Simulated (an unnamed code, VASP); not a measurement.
# Cross-check of Ta4GaSe8 between VASP and the unnamed code

Aim: how closely do two programs agree when they are given the same cell, functional and k mesh?

Program: the unnamed code. Level of theory: plane waves, with VASP 6.6.1 beside it; band structure at PBE, band structure at r2SCAN and band structure at LDA, spin-orbit coupling. Results are calculated unless marked as measured.

## (1) Starting point

It takes space group F-43m (No. 216, cubic). The conventional cell has a = 10.358 Å, b = 10.358 Å, c = 10.358 Å, α = 90.00°, β = 90.00°, γ = 90.00°. Nearest to Ta lie 6 Se at 2.51 to 2.76 Å. Se has 1 Ga at 2.43 Å and 3 Ta at 2.76 Å nearest. Se has 3 Ta at 2.51 Å nearest. Nearest to Ga lie 4 Se at 2.43 Å. Farther neighbours and most contacts between anions are not listed.

## (2) the unnamed code: band structure, PBE

The unnamed code runs on its default PAW (the set named soft_2) files.

The same path points are solved in both programs, so levels can be compared one by one.

The input, input.yaml:

```yaml
crystal:
  lattice:
    - [0.0, 5.179, 5.179]
    - [5.179, 0.0, 5.179]
    - [5.179, 5.179, 0.0]
  atoms:
    - { symbol: Ta, position: [0.80741, 0.39753, 0.39753] }
    - { symbol: Ta, position: [0.39753, 0.39753, 0.39753] }
    - { symbol: Ta, position: [0.39753, 0.39753, 0.80741] }
    - { symbol: Ta, position: [0.39753, 0.80741, 0.39753] }
    - { symbol: Se, position: [0.5938, 0.1354, 0.1354] }
    - { symbol: Se, position: [0.1354, 0.1354, 0.1354] }
    - { symbol: Se, position: [0.1354, 0.1354, 0.5938] }
    - { symbol: Se, position: [0.1354, 0.5938, 0.1354] }
    - { symbol: Se, position: [0.0929, 0.6357, 0.6357] }
    - { symbol: Se, position: [0.6357, 0.6357, 0.6357] }
    - { symbol: Se, position: [0.6357, 0.6357, 0.0929] }
    - { symbol: Se, position: [0.6357, 0.0929, 0.6357] }
    - { symbol: Ga, position: [0.0, 0.0, 0.0] }
hamiltonian:
  xc: pbe
  pseudopotentials: { kind: paw }
kpoints:
  mp_grid: { grid: [4, 4, 4] }
  band_path:
    path:
      - [0.0, 0.0, 0.0]
      - [0.14286, 0.0, 0.14286]
      - [0.35714, 0.0, 0.35714]
      - [0.5, 0.0, 0.5]
      - [0.5, 0.07143, 0.57143]
      - [0.5, 0.17857, 0.67857]
      - [0.5, 0.25, 0.75]
      - [0.44643, 0.30357, 0.75]
      - [0.41071, 0.33929, 0.75]
      - [0.375, 0.375, 0.75]
      - [0.21429, 0.21429, 0.42857]
      - [0.10714, 0.10714, 0.21429]
      - [0.0, 0.0, 0.0]
      - [0.21429, 0.21429, 0.21429]
      - [0.42857, 0.42857, 0.42857]
      - [0.5, 0.5, 0.5]
      - [0.55357, 0.39286, 0.55357]
      - [0.60714, 0.28571, 0.60714]
      - [0.60714, 0.25, 0.64286]
      - [0.57143, 0.25, 0.67857]
      - [0.51786, 0.25, 0.73214]
      - [0.5, 0.28571, 0.71429]
      - [0.5, 0.35714, 0.64286]
      - [0.5, 0.46429, 0.53571]
      - [0.48214, 0.48214, 0.53571]
      - [0.42857, 0.42857, 0.64286]
      - [0.39286, 0.39286, 0.71429]
      - [0.60714, 0.21429, 0.60714]
      - [0.55357, 0.10714, 0.55357]
      - [0.5, 0.0, 0.5]
    npoints: 1
scf:
  occupations: { method: gaussian, width: 0.03 }
  n_extra_bands: 12
output:
  forces: true
  stress: true
  eigenvalues: true
  write_density: true
  write_potential: true
  elf: true
  volumetric_format: npy
```

Run with:

```bash
> dft run input.yaml --threads 4 --pin off --max-ram 9216MiB --backend cpu --events-out ev --progress --plain --runs-dir out
```

Numbers of over 12 decimals in the logs are rounded to 6 here.

The program printed:

```text
scf.n_extra_bands = 12 over 97 filled bands (N_el = 193.0): the run solves 109 bands
Engine: dft, aarch64-unknown-linux-gnu
Pseudopotentials: kind: paw
Pseudopotential: Ta, paw, valence charge 13, recommended cutoff 420 eV (normal), Ta.paw
Pseudopotential: Se, paw, valence charge 16, recommended cutoff 420 eV (normal), Se.paw
Pseudopotential: Ga, paw, valence charge 13, recommended cutoff 420 eV (normal), Ga.paw
Functional definition: PBE
  parameter kappa = 0.804
  parameter beta = 0.066725
  exchange = pbe_x(kappa = kappa, mu = beta*pi^2/3)
  correlation = pbe_c(beta = beta)
Crystal: 13 atoms, lattice volume = 277.823 Å³
Basis set: ecut = 420 eV, 5521 PW (Γ), exchange–correlation on 100×100×100 points (8 copies of the dense FFT grid, shifted against one another)
Bands: 109, of which v1, the nominal top of the filled ones, is band 97 counted from 1 (96 counted from 0)
Symmetry: 24 space group operations
Space group: F-43m (ITA 216), of the structure as read, at distance tolerance 6.5e-5 Å
k-points: 8 of 64 (time reversal used)
Non-local potential: Ta, projectors of the file, l = 0: 3, l = 1: 2, l = 2: 2, l = 3: 1
Non-local potential: Se, projectors of the file, l = 0: 2, l = 1: 2, l = 2: 3, l = 3: 1
Non-local potential: Ga, projectors of the file, l = 0: 2, l = 1: 2, l = 2: 3, l = 3: 1
PAW form: soft (Blöchl's): semilocal exchange-correlation on the pseudo side does not see the compensation charge
PAW one-centre angular grid: Ta, 590 points (default); XC on 64 Gauss nodes
PAW one-centre angular grid: Se, 590 points (default); XC on 64 Gauss nodes
PAW one-centre angular grid: Ga, 590 points (default); XC on 64 Gauss nodes
Initial density: superposition of atomic densities (neutral atoms: chi_scale 0, normalization atom), corrected by the library's trained network
Initial wavefunctions: pseudopotential atomic-orbital guess
Functional: x = pbe(κ = 0.804, μ = 0.219515), c = pbe(β = 0.066725)
SCF iter   1: F=—  HF=-87274.282531 eV  |F-HF|=—  |Δ(HF+E_count)|=         —  Δρ=2.45e-3  dr2=9.43e-3  ethr=1.77e-3  ⟨swp⟩=6.0  Hψ=3567  notcnv=0  defer=3
preconditioner: auto → LDOS  [metal: Δε(μ)=0.021 eV  Ē_g=9.155 eV  σ=0.030 eV  W_gap=0.34  n_scr=64 (ndim 8)  ℏωp=20.1 eV  f_vac=0.037  D(μ)=12.31/eV (n_scr^D=112)  β→1.0]
SCF iter   2: F=—  HF=-87274.291636 eV  |F-HF|=—  |Δ(HF+E_count)|=   9.10e-3  Δρ=6.18e-4  dr2=1.89e-3  ethr=4.89e-6  ⟨swp⟩=2.0  Hψ=1862  notcnv=0  defer=50
SCF iter   3: F=—  HF=-87274.291352 eV  |F-HF|=—  |Δ(HF+E_count)|=   2.83e-4  Δρ=2.59e-4  dr2=4.61e-4  ethr=9.78e-7  ⟨swp⟩=2.0  Hψ=1581  notcnv=0  defer=50
SCF iter   4: F=—  HF=-87274.291236 eV  |F-HF|=—  |Δ(HF+E_count)|=   1.17e-4  Δρ=1.05e-4  dr2=6.65e-5  ethr=2.39e-7  ⟨swp⟩=2.0  Hψ=1144  notcnv=0  defer=50
SCF iter   5: F=—  HF=-87274.291045 eV  |F-HF|=—  |Δ(HF+E_count)|=   1.91e-4  Δρ=4.19e-5  dr2=7.77e-6  ethr=3.45e-8  ⟨swp⟩=2.0  Hψ=1146  notcnv=0  defer=50
SCF iter   6: F=—  HF=-87274.291043 eV  |F-HF|=—  |Δ(HF+E_count)|=   2.28e-6  Δρ=1.47e-5  dr2=1.19e-6  ethr=4.03e-9  ⟨swp⟩=2.0  Hψ=1146  notcnv=0  defer=50
SCF iter   7: F=-87274.291042 eV  HF=-87274.291042 eV  |F-HF|=3.82e-8  |Δ(HF+E_count)|=   7.94e-8  Δρ=4.79e-6  dr2=9.02e-8  ethr=5.18e-11  ⟨swp⟩=11.8  Hψ=6429  notcnv=0
SCF 1 converged in 7 iterations: F = -87274.291042 eV  dr2 = 9.02e-8
  greatest PAW one-centre occupation: 1.000 electrons in one spin orbital (limit 2), on the Se atom at site 11 (counted from 0), in its partial waves of l = 2
NSCF: frozen V_eff on 30 k-points
SCF converged after 7 iterations
Free energy (F): -87274.291042 eV
Harris-Foulkes:  -87274.291042 eV  (|F-HF|=3.82e-8)
Internal energy: -87274.285484 eV  (E = F + TS)
E sigma→0 (E₀):  -87274.288263 eV
Entropy (-TS):   -0.005558 eV (-0.428 meV/atom)
Fermi energy:    12.134765 eV
--- Per-component energies (eV) ---
  E_band       = -3471.078740
  E_kinetic    = 2540.901800
  E_local      = -23716.425129  (includes V_loc(G=0)·N_el)
  E_nonlocal   = -4281.967205
  E_hartree    = 11383.841724
  E_xc         = -1782.426001
  E_vxc        = -1667.680047  (∫ρ·V_xc dr)
  E_paw        = -50867.313397  (= ΣΔE_a)
  E_vpaw       = 886.426052  (= ΣTr[D̂ρ^β])
  E_aug_tail   = -0.004173  (compensation charges beyond the density's cutoff)
  E_ewald      = -20550.893103
  E_smearing   = -0.005558  (= −TS)
  E_closure    = 0.000000  (closes the sum)
  Σ components = -87274.291042   (vs F -87274.291042, Δ=0.00e0)
--- Forces (eV/Å), atoms counted from 1 ---
  atom   1  Ta    -0.13114671     0.13114671     0.13114671
  atom   2  Ta    -0.13114671    -0.13114671    -0.13114671
  atom   3  Ta     0.13114671     0.13114671    -0.13114671
  atom   4  Ta     0.13114671    -0.13114671     0.13114671
  atom   5  Se     0.01994458    -0.01994458    -0.01994458
  atom   6  Se     0.01994458     0.01994458     0.01994458
  atom   7  Se    -0.01994458    -0.01994458     0.01994458
  atom   8  Se    -0.01994458     0.01994458    -0.01994458
  atom   9  Se     0.30096773    -0.30096773    -0.30096773
  atom  10  Se     0.30096773     0.30096773     0.30096773
  atom  11  Se    -0.30096773    -0.30096773     0.30096773
  atom  12  Se    -0.30096773     0.30096773    -0.30096773
  atom  13  Ga     0.00000000    -0.00000000     0.00000000
  max |Σ_I F_I| component: 5.09e-17 eV/Å
--- Stress (GPa, compression-positive) ---
        4.306376       0.000000      -0.000000
        0.000000       4.306376       0.000000
       -0.000000       0.000000       4.306376
  P = ⅓ Tr σ = 4.3064 GPa (43.064 kbar)
--- Band table (eV; the first three rows and the last of 8) ---
  k-point 0: bands = [... 93 lower, 10.7628, 10.9199, 10.9199, 12.2640, 12.2640, 12.2640, 12.4869, 14.4235, ... 8 higher]
  k-point 1: bands = [... 93 lower, 10.5424, 11.2126, 11.2126, 12.3097, 12.3631, 12.3631, 12.7795, 14.2849, ... 8 higher]
  k-point 2: bands = [... 93 lower, 10.3968, 11.3422, 11.3422, 12.2264, 12.4069, 12.4069, 12.8572, 14.2192, ... 8 higher]
  k-point 7: bands = [... 93 lower, 10.8683, 11.3995, 11.5652, 12.1348, 12.3360, 12.5104, 13.8276, 14.1353, ... 8 higher]
```

Wall time 23 s (4 threads of Arm Neoverse V1, shared host); peak memory 1.4 GiB; 89 s of CPU time.

In the SCF lines HF is the Harris–Foulkes energy and dr2 the Hartree energy of the density residual, in eV; the loop may stop once dr2 is under the threshold and the program's other checks hold. Hψ counts applications of the Hamiltonian.

(Part 1 of 3 ends here.)

[Lines on the potential files, build, host, timing and source positions are cut from VASP's logs without a mark.]

[Logs are printed without paths, hosts, clocks, repeated set-up lines and the standing remarks that a program may print on its own settings, such as how far it seeks lower states.]

[Hosts, paths, dates, database ids (printed as entryN), source tags and the programs' standing remarks are cut or masked in the printed files.]
